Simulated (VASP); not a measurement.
# NiTe2 (P-3m1) in VASP: a series of runs

Runs on NiTe2. Level: r2SCAN. Tasks: electric field gradients.

Everything below comes from runs of VASP 6.6.1. Logs are shortened: lines on timing, memory, paths and dates and some standing lists are left out, and cuts for length are marked.

**1. The cell of the first run**

The structure is trigonal, space group P-3m1 (No. 164). Conventional cell: a = 3.867 Å, b = 3.867 Å, c = 5.362 Å, α = 90.00°, β = 90.00°, γ = 120.00°. Ni (site symmetry -3m) has 6 Te at 2.58 Å within 3.4 Å. Te (site symmetry 3m) has 3 Ni at 2.58 Å and 6 Te at 3.42 to 3.56 Å within 3.6 Å.

**2. Electric field gradients, r2SCAN**

The input, POSCAR:

```
NiTe2
1.0
    3.8674147845      0.0000000000      0.0000000000
   -1.9337073922      3.3492794503      0.0000000000
    0.0000000000      0.0000000000      5.3618483100
Ni Te
1 2
Direct
    0.0000000000      0.0000000000      0.0000000000
    0.3333333333      0.6666666667      0.2419167500
    0.6666666667      0.3333333333      0.7580832500
```

The input, INCAR.step1:

```
ALGO = Normal ; EDIFF = 1E-4
ENCUT = 520 ; GGA = PE
ISMEAR = -1 ; LASPH = True
LCHARG = False ; LREAL = False
LWAVE = True ; NBANDS = 18
NELM = 100 ; PREC = Accurate
SIGMA = 0.03
```

The input, INCAR.step2:

```
ALGO = Normal ; EDIFF = 1E-8
ENCUT = 520 ; ISIF = 2
ISMEAR = -1 ; ISTART = 1
LASPH = True ; LCHARG = False
LEFG = True ; LMIXTAU = True
LREAL = False ; LWAVE = False
METAGGA = R2SCAN ; NBANDS = 18
NELM = 100 ; PREC = Accurate
SIGMA = 0.03
```

The input, KPOINTS:

```
k-points
0
Gamma
  12 12 8
```

Potentials or basis: VASP PAW PBE potentials, release 64 (Ni, Te).

Launch:

```console
$ cat potpaw_PBE.64/Ni/POTCAR potpaw_PBE.64/Te/POTCAR > POTCAR
$ cp INCAR.step1 INCAR
$ mpirun -np 1 vasp_std > vasp.out
$ cp INCAR.step2 INCAR
$ mpirun -np 1 vasp_std > vasp.out
```

OUTCAR:

```text
EDIFF = 1E-8
   ENCUT = 520
   ISIF = 2
   ISMEAR = -1
   ISTART = 1
   LASPH = True
   LREAL = False
   METAGGA = R2SCAN
   NELM = 100
   PREC = Accurate

 ion  position               nearest neighbor table
   1  0.000  0.000  0.000-   2 2.58   3 2.58   2 2.58   3 2.58   3 2.58   2 2.58
   2  0.333  0.667  0.242-   1 2.58   1 2.58   1 2.58   3 3.42   3 3.42   3 3.42   3 3.56   3 3.56
                             3 3.56
   3  0.667  0.333  0.758-   1 2.58   1 2.58   1 2.58   2 3.42   2 3.42   2 3.42   2 3.56   2 3.56
                             2 3.56

  LATTYP: Found a hexagonal cell.
 ALAT       =     3.8674147845
 C/A-ratio  =     1.3864166656

  Lattice vectors:

 A1 = (   3.8674147845,   0.0000000000,   0.0000000000)
 A2 = (  -1.9337073922,   3.3492794503,   0.0000000000)
 A3 = (   0.0000000000,   0.0000000000,   5.3618483100)

Analysis of symmetry for initial positions (statically):
=====================================================================
 Subroutine PRICEL returns:
 Original cell was already a primitive cell.

 Routine SETGRP: Setting up the symmetry group for a
 hexagonal supercell.

 Subroutine GETGRP returns: Found 12 space group operations
 (whereof 12 operations were pure point group operations)
 out of a pool of 24 trial point group operations.

The static configuration has the point symmetry D_3d.

Analysis of symmetry for dynamics (positions and initial velocities):
=====================================================================
 Subroutine PRICEL returns:
 Original cell was already a primitive cell.

 Routine SETGRP: Setting up the symmetry group for a
 hexagonal supercell.

 Subroutine GETGRP returns: Found 12 space group operations
 (whereof 12 operations were pure point group operations)
 out of a pool of 24 trial point group operations.

The dynamic configuration has the point symmetry D_3d.

 Subroutine INISYM returns: Found 12 space group operations
 (whereof 12 operations are pure point group operations),
 and found     1 'primitive' translations

----------------------------------------------------------------------------------------

                                     Primitive cell

  volume of cell :      69.4523

  direct lattice vectors                    reciprocal lattice vectors
     3.867414785  0.000000000  0.000000000     0.258570662  0.149285841  0.000000000
    -1.933707392  3.349279450  0.000000000     0.000000000  0.298571682  0.000000000
     0.000000000  0.000000000  5.361848310     0.000000000  0.000000000  0.186502852

  length of vectors
     3.867414785  3.867414784  5.361848310     0.298571682  0.298571682  0.186502852

  position of ions in fractional coordinates (direct lattice)
     0.000000000  0.000000000  0.000000000
     0.333333333  0.666666667  0.241916750
     0.666666667  0.333333333  0.758083250

  ion indices of the primitive-cell ions
   primitive index   ion index
                 1           1
                 2           2
                 3           3

----------------------------------------------------------------------------------------

 KPOINTS: k-points

Automatic generation of k-mesh.
 Grid dimensions read from file:
 generate k-points for:   12   12    8

 Generating k-lattice:

  Cartesian coordinates                     Fractional coordinates (reciprocal lattice)
     0.021547555  0.012440487  0.000000000     0.083333333  0.000000000  0.000000000
     0.000000000  0.024880974  0.000000000     0.000000000  0.083333333  0.000000000
     0.000000000  0.000000000  0.023312856     0.000000000  0.000000000  0.125000000

  Length of vectors
     0.024880974  0.024880974  0.023312856

  Shift w.r.t. Gamma in fractional coordinates (k-lattice)
     0.000000000  0.000000000  0.000000000

 Subroutine IBZKPT returns following result:
 ===========================================

 Found    131 irreducible k-points:

 Following reciprocal coordinates:
            Coordinates               Weight
  0.000000  0.000000  0.000000      1.000000
  0.083333  0.000000  0.000000      6.000000
  0.166667 -0.000000  0.000000      6.000000
  0.250000 -0.000000  0.000000      6.000000
  0.333333 -0.000000  0.000000      6.000000
  0.416667  0.000000  0.000000      6.000000
[... 16 lines left out ...]
  0.166667 -0.000000  0.125000      6.000000
  0.000000  0.166667  0.125000      6.000000
 [... further k-points ...]
   k-points           NKPTS =    131   k-points in BZ     NKDIM =    131   number of bands    NBANDS=     18
   number of dos      NEDOS =    301   number of ions     NIONS =      3
   total plane-waves  NPLWV =  36000
   dimension x,y,z NGX =    30 NGY =   30 NGZ =   40
   dimension x,y,z NGXF=    60 NGYF=   60 NGZF=   80
   ions per type =               1   2
   NGX,Y,Z   is equivalent  to a cutoff of  12.90, 12.90, 12.40 a.u.
   NGXF,Y,Z  is equivalent  to a cutoff of  25.79, 25.79, 24.80 a.u.
 SYSTEM =  unknown system
   PREC   = accura    normal or accurate (medium, high low for compatibility)
   ISTART =      1    job   : 0-new  1-cont  2-samecut
   ICHARG =      0    charge: 1-file 2-atom 10-const
   ISPIN  =      1    spin polarized calculation?
   LNONCOLLINEAR =      F non collinear calculations
   LSORBIT =      F    spin-orbit coupling
   LASPH  =      T    aspherical Exc in radial PAW
   ENCUT  =  520.0 eV  38.22 Ry    6.18 a.u.   7.19  7.19  9.97*2*pi/ulx,y,z
   NELM   =    100;   NELMIN=  2; NELMDL=  0     # of ELM steps
   EDIFF  = 0.1E-07   stopping-criterion for ELM
   LREAL  =      F    real-space projection
   EDIFFG = 0.1E-06   stopping-criterion for IOM
   NSW    =      0    number of steps for IOM
   IBRION =     -1    ionic relax: 0-MD 1-quasi-New 2-CG
   NFREE  =      0    steps in history (QN), initial steepest desc. (CG)
   ISIF   =      2    stress and relaxation
   ISYM   =      2    0-nonsym 1-usesym 2-fastsym
   POTIM  = 0.5000    time-step for ionic-motion
   TEBEG  =    0.0;   TEEND  =   0.0 temperature during run
   PSTRESS=    0.0 pullay stress
   NELECT =      22.0000    total number of electrons
   NUPDOWN=      -1.0000    fix difference up-down
   EMIN   =  10.00;   EMAX   =-10.00  energy-range for DOS
   EFERMI =   0.00;   METHOD = LEGACY
   ISMEAR =    -1;   SIGMA  =   0.03  broadening in eV -4-tet -1-fermi 0-gaus
   EFERMI_NEDOS =   21; number of points for ismear=-14 and -15
   IALGO  =     38    algorithm
   IMIX   =      4    mixing-type and parameters
     AMIX     =   0.40;   BMIX     =  1.00
     AMIX_MAG =   1.60;   BMIX_MAG =  1.00
  volume/ion in A,a.u.               =      23.15       156.23
  Fermi-wavevector in a.u.,A,eV,Ry     =   1.115973  2.108882 16.944623  1.245395
  Thomas-Fermi vector in A             =   2.252582
   LORBIT       =      0    0 simple, 1 ext, 2 COOP (PROOUT), +10 PAW based schemes
   METAGGA = R2SCAN    functional components
   LHFCALC =     F    Hartree Fock is set to
   AEXX    =    0.0000 exact exchange contribution
   IVDW    =     0    specifies the selected vdW correction
   LEPSILON=     F    determine dielectric tensor
   LRPA    =     F    only Hartree local field effects (RPA)
 non-spin polarized calculation
  energy-cutoff  :      520.00
  volume of cell :       69.45
 maximum number of plane-waves:      1905
 NGX is ok and might be reduce to    30
   NGX = 15   NGY = 15   NGZ = 19

 number of electron      21.9999987 magnetization

 Free energy of the ion-electron system (eV)
  ---------------------------------------------------
  ext. energy  EPLUGINS =         0.00000000
  ---------------------------------------------------
  free energy    TOTEN  =       -63.47677351 eV

  energy without entropy =      -63.47034321  energy(sigma->0) =      -63.47355836

 E-fermi :   7.8294     XC(G=0): -10.8694

 val. band max:        7.8276962067   @ k =   0.4167   0.1667   0.1250
 cond. band min:       7.8311608813   @ k =  -0.0833   0.3333   0.2500
 fundamental gap:      0.0034646746
 Fermi energy:         7.8293520580

 k-point     1 :       0.0000    0.0000    0.0000
  band No.  band energies     occupation
      1      -6.4898      2.00000
      2      -3.0617      2.00000
      3       1.5504      2.00000
      4       3.9399      2.00000
      5       3.9399      2.00000
      6       5.3991      2.00000
[... 10 lines left out ...]
     17      14.4726      0.00000
     18      17.6079      0.00000

 k-point     2 :       0.0833    0.0000    0.0000
  band No.  band energies     occupation
      1      -6.4086      2.00000
      2      -3.0486      2.00000
      3       1.6403      2.00000
      4       3.8717      2.00000
      5       3.9598      2.00000
      6       5.3556      2.00000
[... 10 lines left out ...]
     17      14.6489      0.00000
     18      16.9703      0.00000

 k-point     3 :       0.1667   -0.0000    0.0000
  band No.  band energies     occupation
      1      -6.1694      2.00000
      2      -3.0235      2.00000
      3       1.9054      2.00000
      4       3.6605      2.00000
      5       4.0192      2.00000
      6       5.1121      2.00000
[... 10 lines left out ...]
     17      15.4693      0.00000
     18      16.0157      0.00000

 k-point     4 :       0.2500   -0.0000    0.0000
  band No.  band energies     occupation
      1      -5.7868      2.00000
      2      -3.0299      2.00000
      3       2.3245      2.00000
      4       3.2478      2.00000
      5       4.1172      2.00000
      6       4.5032      2.00000
[... 375 lines left out ...]
      4       3.9109      2.00000
      5       3.9566      2.00000
      6       5.3429      2.00000
[... 10 lines left out ...]
     17      14.7384      0.00000
     18      16.5652      0.00000

 k-point    23 :       0.1667   -0.0000    0.1250
  band No.  band energies     occupation
      1      -6.1042      2.00000
      2      -3.2239      2.00000
      3       2.1627      2.00000
      4       3.6870      2.00000
      5       4.0695      2.00000
      6       5.1533      2.00000
[... 10 lines left out ...]
     17      14.7020      0.00000
     18      16.3621      0.00000

 k-point    24 :       0.0000    0.1667    0.1250
  band No.  band energies     occupation
      1      -6.1059      2.00000
      2      -3.2151      2.00000
      3       2.1214      2.00000
      4       3.7739      2.00000
      5       3.9984      2.00000
      6       5.0068      2.00000
[... 10 lines left out ...]
     17      15.5492      0.00000
     18      16.1918      0.00000

 [... further k-points ...]

------------------------ aborting loop because EDIFF is reached ----------------------------------------

  FORCE on cell =-STRESS in cart. coord.  units (eV):
  Direction    XX          YY          ZZ          XY          YZ          ZX
  --------------------------------------------------------------------------------------
  -------------------------------------------------------------------------------------
  Total       -0.0472665     -0.0472665      0.1600049     -0.0000000      0.0000000     -0.0000000
  in kB       -1.0903797     -1.0903797      3.6911122     -0.0000000      0.0000000     -0.0000000
  external PRESSURE =       0.5034509 kB  Pullay stress =       0.0000000 kB

 VOLUME and BASIS-vectors are now :
 -----------------------------------------------------------------------------
  energy-cutoff  :      520.00
  volume of cell :       69.45
      direct lattice vectors                 reciprocal lattice vectors
     3.867414785  0.000000000  0.000000000     0.258570662  0.149285841  0.000000000
    -1.933707392  3.349279450  0.000000000     0.000000000  0.298571682  0.000000000
     0.000000000  0.000000000  5.361848310     0.000000000  0.000000000  0.186502852

 POSITION                                       TOTAL-FORCE (eV/Angst)
 -----------------------------------------------------------------------------------
      0.00000      0.00000      0.00000        -0.000000      0.000000     -0.000000
     -0.00000      2.23285      1.29712        -0.000000      0.000000      0.007506
      1.93371      1.11643      4.06473         0.000000     -0.000000     -0.007506
 -----------------------------------------------------------------------------------
    total drift:                                0.000000     -0.000000     -0.000000

  FREE ENERGIE OF THE ION-ELECTRON SYSTEM (eV)
  ---------------------------------------------------
  free  energy   TOTEN  =       -63.4767735108 eV

  energy  without entropy=      -63.4703432050  energy(sigma->0) =      -63.47355836

 Electric field gradients (V/A^2)
---------------------------------------------------------------------
 ion       V_xx      V_yy      V_zz      V_xy      V_xz      V_yz
---------------------------------------------------------------------
   1      -5.048    -5.046    10.094     0.002    -0.000     0.000
   2     -50.633   -50.633   101.267     0.000    -0.000     0.000
   3     -50.633   -50.633   101.267     0.000    -0.000     0.000
---------------------------------------------------------------------

 Electric field gradients after diagonalization (V/A^2)
 (convention: |V_zz| > |V_xx| > |V_yy|)
----------------------------------------------------------------------
 ion       V_xx      V_yy      V_zz     asymmetry (V_yy - V_xx)/ V_zz
----------------------------------------------------------------------
   1      -5.049    -5.044    10.094       0.001
   2     -50.634   -50.633   101.267       0.000
   3     -50.634   -50.633   101.267       0.000
----------------------------------------------------------------------

           NMR quadrupolar parameters

 Cq : quadrupolar parameter    Cq=e*Q*V_zz/h
 eta: asymmetry parameters     (V_yy - V_xx)/ V_zz
 Q  : nuclear electric quadrupole moment in mb (millibarn)
----------------------------------------------------------------------
 ion       Cq(MHz)       eta       Q (mb)
----------------------------------------------------------------------
   1       0.024       0.001       1.000
   2       0.245       0.000       1.000
   3       0.245       0.000       1.000
----------------------------------------------------------------------
```

It took 9.7 min on 1 thread of Intel Xeon Platinum 8259CL at 2.50GHz (Skylake/Cascade Lake), shared host; peak memory 0.31 GiB.

Results:

* Free energy: -63.4768 eV
* Pressure: 0.1 GPa
* Largest force: 0.008 eV/Å
* Band gap on the k mesh: zero (bands 11 and 12 overlap by 1.43 eV)
* Largest electric field gradient by atom: Ni +10.1; Te +101.3 V/Å²

Forces in eV/Å, atoms in the order of the input:
```
Ni   0.000  0.000  0.000
Te   0.000  0.000  0.008
Te   0.000  0.000 -0.008
```

Levels at points of the mesh, in eV from the Fermi level:
| k point | band 8 | band 9 | band 10 | band 11 | band 12 | band 13 | band 14 | band 15 |
| --- | --- | --- | --- | --- | --- | --- | --- | --- |
| (0.00, 0.00, 0.00) | -1.93 | 0.14 | 0.14 | 0.96 | 0.96 | 2.18 | 4.11 | 5.99 |
| (0.50, 0.00, 0.00) | -3.11 | -2.33 | -2.26 | -1.93 | 0.04 | 1.95 | 3.43 | 6.19 |
| (0.00, 0.00, 0.50) | -1.77 | -0.95 | -0.32 | -0.32 | 1.58 | 1.58 | 4.95 | 5.65 |
| (0.50, 0.00, 0.50) | -2.33 | -2.26 | -2.22 | -0.56 | 0.54 | 1.11 | 4.52 | 5.35 |

Electric field gradients, principal values (V/Å²):
| atom | least | middle | greatest (by size) |
| --- | --- | --- | --- |
| 1 Ni | -5.044 | -5.049 | 10.094 |
| 2 Te | -50.633 | -50.634 | 101.267 |
| 3 Te | -50.633 | -50.634 | 101.267 |

Caveat: without QUAD_EFG the Cq values of the log hold for a quadrupole moment of 1 mb, not for the nuclei; the PAW data sets were made with another functional, which shifts forces and pressure a little; spin-orbit coupling is left out, which moves the levels of the heavy elements.

(Continued in part 2 of 2.)
